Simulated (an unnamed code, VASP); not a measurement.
# Cross-check of HfO2 (P2_1/c) between VASP and the unnamed code

Wanted: the spread between two codes on one cell, functional and k mesh. The cell is taken from a series of runs on this material, whose earlier steps may have relaxed, scaled, displaced or heated it; both programs get it as it stands.

Method: plane waves, with VASP 6.6.1 beside it; HSE06 form with 40 % exact exchange, in the unnamed code.

## (1) Set-up

The structure is monoclinic, space group P2_1/c (No. 14). Conventional cell: a = 5.096 Å, b = 5.178 Å, c = 5.271 Å, α = 90.00°, β = 99.61°, γ = 90.00°. Nearest to Hf lie 7 O at 2.04 to 2.23 Å. O has 4 Hf at 2.14 to 2.23 Å nearest. Nearest to O lie 3 Hf at 2.04 to 2.13 Å. Farther neighbours and most contacts between anions are not listed.

Structure file:

```xyz
12
Lattice="5.0961 0.0000 -0.0016 0.0000 5.1775 0.0000 -0.8782 0.0000 5.1973" Properties=species:S:1:pos:R:3 pbc="T T T"
Hf    0.7905    2.3662    3.6802
Hf    2.9883    4.9550    4.1141
Hf    3.4274    2.8113    1.5154
Hf    1.2296    0.2225    1.0816
O     1.4180    3.8407    5.0928
O     2.3608    1.2519    2.7016
O     2.7999    1.3368    0.1029
O     1.8571    3.9256    2.4941
O     0.0641    1.7473    1.7710
O     4.5929    4.3360    0.8260
O     4.1538    3.4303    3.4247
O    -0.3750    0.8415    4.3697
```

## (2) the unnamed code: single point, HSE06 form with 40 % exact exchange

The unnamed code runs on its PAW soft_1 files.

A single point takes one fixed geometry, so differences don't come from the geometry; what else differs is listed under the comparison.

Contents of input.yaml:

```yaml
crystal:
  checkpoint: "../host.a40.run"
basis:
  ecutwfc: 420.0
  ecutrho_ratio: 4
  xc_grid: 2
  fft_grid_basis: typed
  precision: f64
kpoints:
  mp_grid: { grid: [1, 1, 1] }
hamiltonian:
  xc: { preset: hse06, exx: 0.4 }
  pseudopotentials:
    kind: paw
    paw: { folder: soft_1, O: "soft_1/O.paw", Hf: "soft_1/Hf.paw" }
scf:
  max_iter: 60
  occupations: { method: fixed }
output:
  eigenvalues: true
checkpoint:
  write: "../edges.a40.run"
  compress: false
  write_wavefunctions: false
  write_every: 100000
```

Started as:

```sh
dft run input.yaml --threads 32 --pin off --max-ram 84787MiB --backend cuda --events-out ev --progress --plain --runs-dir out --max-vram 78GiB
```

Numbers of over 12 decimals in the logs are rounded to 6 here.

What it wrote:

```text
crystal.checkpoint: the structure is that of <dir>, a `scf` run: its result, under {"exchange":"pbe","correlation":"pbe","exx":{"coeff":0.4,"omega":0.207870}} at a charge of 0 e; 12 atoms read, 0 with a starting moment; no density is read with it (checkpoint.read); crystal.structure_sha256 for this input is
exact exchange: scf.exx.singularity resolves to wigner_seitz, which cuts the screened interaction at the faces of the exchange supercell's Wigner-Seitz cell, so that each pair interacts once, at the shortest of its separations (the periodic images that this leaves out come, for a point-like exchange hole, to about 1.231 eV on a filled level). The cut falls within the interaction's reach, and what an exchange supercel
Engine: dft, aarch64-unknown-linux-gnu
Pseudopotentials: kind: paw
Pseudopotential: Hf, paw, valence charge 26, recommended cutoff 420 eV (normal), soft_1/Hf.paw
Pseudopotential: O, paw, valence charge 6, recommended cutoff 420 eV (normal), soft_1/O.paw
Functional definition: unnamed
  parameter a_1 = 0.4
  parameter omega_1 = 0.207870/angstrom
  exchange = pbe_x + (-a_1)*pbe_x_sr(omega_1) + a_1*exact_x_sr(omega_1)
  correlation = pbe_c
davidson cushion auto → on  (no smearing: the cushion is to keep the highest requested band from converging to the state above it; pin scf.eigensolver.cushion to override)
device memory: the entry about to start is reckoned to put 1.3 GiB on a device that reports 173.3 GiB free (of which the cap on the GPU budget leaves the run 78.0 GiB)
GPU FFT provider: cuFFT
GPU libraries: cuBLAS 13.8.1, cuFFT 12.4.0, cuSOLVER 12.3.2
Crystal: 12 atoms, lattice volume = 137.124 Å³
Basis set: ecut = 420 eV, 2689 PW (Γ), exchange–correlation on 72×72×72 points (8 copies of the dense FFT grid, shifted against one another)
Bands: 92, of which v1, the nominal top of the filled ones, is band 76 counted from 1 (75 counted from 0)
Symmetry: 4 space group operations
Space group: P21/c (ITA 14), of the structure as read, at distance tolerance 5.2e-5 Å
k-points: 1
Non-local potential: Hf, projectors of the file, l = 0: 3, l = 1: 2, l = 2: 2, l = 3: 3
Non-local potential: O, projectors of the file, l = 0: 2, l = 1: 2, l = 2: 1
PAW form: soft (Blöchl's): semilocal exchange-correlation on the pseudo side does not see the compensation charge
PAW frozen core: Hf, regenerated for the run's functional, and the local potential with it (the file was generated under x = pbe(κ = 0.804, μ = 0.219515), c = pbe(β = 0.066725))
PAW frozen core: O, regenerated for the run's functional, and the local potential with it (the file was generated under x = pbe(κ = 0.804, μ = 0.219515), c = pbe(β = 0.066725))
PAW one-centre angular grid: Hf, 590 points (default); XC on 64 Gauss nodes
PAW one-centre angular grid: O, 110 points (default); XC on 96 Gauss nodes
Initial density: superposition of atomic densities (chi_scale 0.1, normalization cell, long waves kept (reshape's long-wave potential 0.02 eV rms))
Initial wavefunctions: pseudopotential atomic-orbital guess
GPU buffer pool allocated for 46656 grid points (all kernels)
GPU transforms: local potential and band sums: pruned to the plane-wave sphere, on 36×36×36
Functional: x = pbe(κ = 0.804, μ = 0.219515), c = pbe(β = 0.066725), warm-up for x = pbe(κ = 0.804, μ = 0.219515) + 0.4 (exact − pbe) at short range (hse, ω = 0.207870 Å⁻¹), c = pbe(β = 0.066725)
SCF iter   1: F=—  HF=-67449.895503 eV  |Δ(HF+E_count)|=         —  Δρ=8.57e-2  dr2=8.31e0  Hψ=256
preconditioner: auto → none  [insulator: Δε(μ)=3.741 eV  Ē_g=19.240 eV  n_scr=48 (ndim 8)  ℏωp=38.1 eV  f_vac=0.007]
SCF iter   2: F=—  HF=-67447.742394 eV  |Δ(HF+E_count)|=    2.15e0  Δρ=3.30e-2  dr2=1.06e0  Hψ=277
SCF iter   3: F=—  HF=-67447.671372 eV  |Δ(HF+E_count)|=   7.10e-2  Δρ=2.47e-2  dr2=4.58e-1  Hψ=277
iter 4 solved again at ethr=2.24e-5 eV; its pass at ethr=3.01e-4 eV (dr2=3.40e-2 eV) is discarded
SCF iter   4: F=—  HF=-67447.609886 eV  |Δ(HF+E_count)|=   6.15e-2  Δρ=6.23e-3  dr2=3.52e-2  Hψ=452
SCF iter   5: F=—  HF=-67447.623291 eV  |Δ(HF+E_count)|=   1.34e-2  Δρ=3.50e-3  dr2=7.81e-3  Hψ=234
SCF iter   6: F=—  HF=-67447.627183 eV  |Δ(HF+E_count)|=   3.89e-3  Δρ=2.54e-3  dr2=8.71e-3  Hψ=251
SCF iter   7: F=-67447.625356 eV  HF=-67447.625398 eV  |Δ(HF+E_count)|=   1.78e-3  Δρ=3.28e-4  dr2=8.54e-5  Hψ=218
SCF 1 stopped early in 7 iterations: F = -67447.625356 eV  dr2 = 8.54e-5
  greatest PAW one-centre occupation: 0.999 electrons in one spin orbital (limit 2), on the Hf atom at site 2 (counted from 0), in its partial waves of l = 0
device memory: the entry about to start is reckoned to put 1.6 GiB on a device that reports 173.2 GiB free (of which the cap on the GPU budget leaves the run 78.0 GiB)
GPU FFT provider: cuFFT
GPU libraries: cuBLAS 13.8.1, cuFFT 12.4.0, cuSOLVER 12.3.2
Initial density: handed on by an earlier stage of this run
Initial wavefunctions: those handed on with the density
GPU buffer pool allocated for 46656 grid points (all kernels)
GPU transforms: local potential and band sums: pruned to the plane-wave sphere, on 36×36×36
Functional: x = pbe(κ = 0.804, μ = 0.219515) + 0.4 (exact − pbe) at short range (hse, ω = 0.207870 Å⁻¹), c = pbe(β = 0.066725)
Exchange kernel: α = 0.4000, screened, ω = 0.2079 Å⁻¹, Wigner–Seitz truncation, v(0) = 488.9908 eV·Å³, q-mesh 1×1×1, nearest image of the exchange supercell L = 5.10 Å, pair-density grid 30×30×30, without the augmentation charges, whose exchange is taken in its separable form (sized by the pseudopotential files, 36×36×36 at the most)
Frozen-core exchange: fock
SCF iter   1: F=—  HF=-67449.863247 eV  |Δ(HF+E_count)|=         —  Δρ=1.52e-2  dr2=2.94e-1  Hψ=487
preconditioner: auto → none  [insulator: Δε(μ)=7.540 eV  Ē_g=23.749 eV  n_scr=48 (ndim 8)  ℏωp=38.1 eV  f_vac=0.084]
SCF iter   2: F=—  HF=-67449.399809 eV  |Δ(HF+E_count)|=   4.63e-1  Δρ=1.21e-2  dr2=1.03e-1  Hψ=412
[...]
SCF iter   7: F=-67449.623984 eV  HF=-67449.623992 eV  |Δ(HF+E_count)|=   2.59e-4  Δρ=1.99e-4  dr2=7.00e-5  Hψ=263
SCF 2 stopped early in 7 iterations: F = -67449.623984 eV  dr2 = 7.00e-5
  greatest PAW one-centre occupation: 1.003 electrons in one spin orbital (limit 2), on the Hf atom at site 3 (counted from 0), in its partial waves of l = 0
hybrid outer 1: dexx = +2.896e-1 eV, tail = 1.14e-2 eV
GPU FFT provider: cuFFT
GPU libraries: cuBLAS 13.8.1, cuFFT 12.4.0, cuSOLVER 12.3.2
GPU buffer pool allocated for 46656 grid points (all kernels)
GPU transforms: local potential and band sums: pruned to the plane-wave sphere, on 36×36×36
Exchange kernel: α = 0.4000, screened, ω = 0.2079 Å⁻¹, Wigner–Seitz truncation, v(0) = 488.9908 eV·Å³, q-mesh 1×1×1, nearest image of the exchange supercell L = 5.10 Å, pair-density grid 30×30×30, without the augmentation charges, whose exchange is taken in its separable form (sized by the pseudopotential files, 36×36×36 at the most)
Frozen-core exchange: fock
SCF iter   1: F=—  HF=-67449.608379 eV  |Δ(HF+E_count)|=         —  Δρ=3.85e-4  dr2=1.34e-4  Hψ=203
preconditioner: auto → none  [insulator: Δε(μ)=7.302 eV  Ē_g=23.379 eV  n_scr=48 (ndim 8)  ℏωp=38.1 eV  f_vac=0.091]
SCF iter   2: F=—  HF=-67449.608482 eV  |Δ(HF+E_count)|=   1.02e-4  Δρ=1.55e-4  dr2=2.13e-5  Hψ=338
iter 3 solved again at ethr=7.81e-10 eV; its pass at ethr=1.07e-8 eV (dr2=1.19e-6 eV) is discarded
SCF iter   3: F=—  HF=-67449.608479 eV  |Δ(HF+E_count)|=   2.99e-6  Δρ=6.36e-5  dr2=2.42e-6  Hψ=425
SCF iter   4: F=—  HF=-67449.608490 eV  |Δ(HF+E_count)|=   1.17e-5  Δρ=5.69e-5  dr2=3.27e-6  Hψ=333
SCF iter   5: F=-67449.608489 eV  HF=-67449.608489 eV  |Δ(HF+E_count)|=   1.07e-6  Δρ=6.30e-6  dr2=9.13e-8  Hψ=255
SCF 3 converged in 5 iterations: F = -67449.608489 eV  dr2 = 9.13e-8
hybrid outer 2: dexx = +7.036e-5 eV, tail = 3.12e-6 eV, Δε = 2.26e-2 eV (about 1.03e-3 eV left of the loop's levels)
GPU FFT provider: cuFFT
GPU libraries: cuBLAS 13.8.1, cuFFT 12.4.0, cuSOLVER 12.3.2
GPU buffer pool allocated for 46656 grid points (all kernels)
GPU transforms: local potential and band sums: pruned to the plane-wave sphere, on 36×36×36
Exchange kernel: α = 0.4000, screened, ω = 0.2079 Å⁻¹, Wigner–Seitz truncation, v(0) = 488.9908 eV·Å³, q-mesh 1×1×1, nearest image of the exchange supercell L = 5.10 Å, pair-density grid 30×30×30, without the augmentation charges, whose exchange is taken in its separable form (sized by the pseudopotential files, 36×36×36 at the most)
Frozen-core exchange: fock
SCF iter   1: F=—  HF=-67449.608483 eV  |Δ(HF+E_count)|=         —  Δρ=2.23e-5  dr2=7.06e-7  Hψ=213
preconditioner: auto → none  [insulator: Δε(μ)=7.308 eV  Ē_g=23.381 eV  n_scr=48 (ndim 8)  ℏωp=38.1 eV  f_vac=0.090]
iter 2 solved again at ethr=5.81e-12 eV; its pass at ethr=4.32e-10 eV (dr2=8.83e-9 eV) is discarded
SCF iter   2: F=-67449.608482 eV  HF=-67449.608482 eV  |Δ(HF+E_count)|=   1.98e-7  Δρ=3.71e-6  dr2=2.72e-8  Hψ=509
SCF 4 converged in 2 iterations: F = -67449.608482 eV  dr2 = 2.72e-8
hybrid outer 3: dexx = +9.746e-8 eV, tail = 7.26e-8 eV, Δε = 3.36e-4 eV (about 8.24e-5 eV left of the loop's levels)
the search or the solves at the SCF's close seem to have found levels that the self-consistency loop had missed (the run counts 1). By its estimate they hold under 1e-12 electrons; where the run keeps them, the occupations were computed again with them
WARN: the filled states extend beyond the cell (their overlap across the Brillouin zone is 0.389, against 0 in a metal and nearly 1 for localised states). With one k-point a hybrid's gap, moments and forces can then be wrong. Use a denser k-mesh, or a larger cell for a defect
hybrid SCF converged: 3 outer / 14 inner (+7 warm-up), last move |dexx| = 9.75e-8 eV, tail = 7.26e-8 eV
Stability not checked: this state was not tested for a lower state beside it, because the functional holds exact exchange (a hybrid, or Hartree-Fock), whose exchange loop this test does not read (fock_operator; see scf.lower_state_search)
Free energy (F): -67449.608482 eV
Frozen-core exchange: fock
Harris-Foulkes:  -67449.608482 eV  (|F-HF|=8.50e-9)
Internal energy: -67449.608482 eV  (E = F + TS)
E sigma→0 (E₀):  -67449.608482 eV
Fermi energy:    11.394569 eV
--- Per-component energies (eV) ---
  E_band       = -768.538381
  E_kinetic    = 2972.068819
  E_local      = -29407.742359  (includes V_loc(G=0)·N_el)
  E_nonlocal   = 569.748977
  E_hartree    = 13986.805270
  E_xc         = -1098.702472
  E_vxc        = -1164.898651  (∫ρ·V_xc dr)
  E_exx        = -992.960171  (= α·E_x^exact, valence–valence)
  E_paw        = -31575.257503  (= ΣΔE_a)
  E_vpaw       = 274.587775  (= ΣTr[D̂ρ^β])
  E_aug_tail   = 0.006419  (compensation charges beyond the density's cutoff)
  E_ewald      = -21910.386131
  E_core_change = 6.810669  (= ΣΔE_core)
  E_smearing   = -0.000000  (= −TS)
  E_closure    = 0.000000  (closes the sum)
  Σ components = -67449.608482   (vs F -67449.608482, Δ=0.00e0)
--- Band table (eV) ---
  k-point 0: bands = ["-53.1018", "-53.0753", "-53.0710", "-53.0703", "-20.1667", "-20.0953", "-20.0931", "-19.7949", "-19.7261", "-19.6776", "-19.6051", "-19.5778", "-19.5298", "-19.5227", "-19.4654"
```

Wall time 3 s (1 × NVIDIA GB200 (shared by up to 2 runs) with 32 threads of Arm Neoverse V2, shared host); peak memory 1.1 GiB.

Reading the cycles: dr2 is the Hartree energy of the density residual (eV), the measure of convergence; HF is the Harris–Foulkes estimate of the energy, which meets the free energy F at convergence.

[end of part 1 of 2]

[Lines on the potential files, build, host, timing and source positions are cut from VASP's logs without a mark.]

[Logs are printed without paths, hosts, clocks, repeated set-up lines and the standing remarks that a program may print on its own settings, such as how far it seeks lower states.]

[Hosts, paths, dates, database ids (printed as entryN), source tags and the programs' standing remarks are cut or masked in the printed files.]

[VASP runs that did not converge can be left out without a line of their own.]
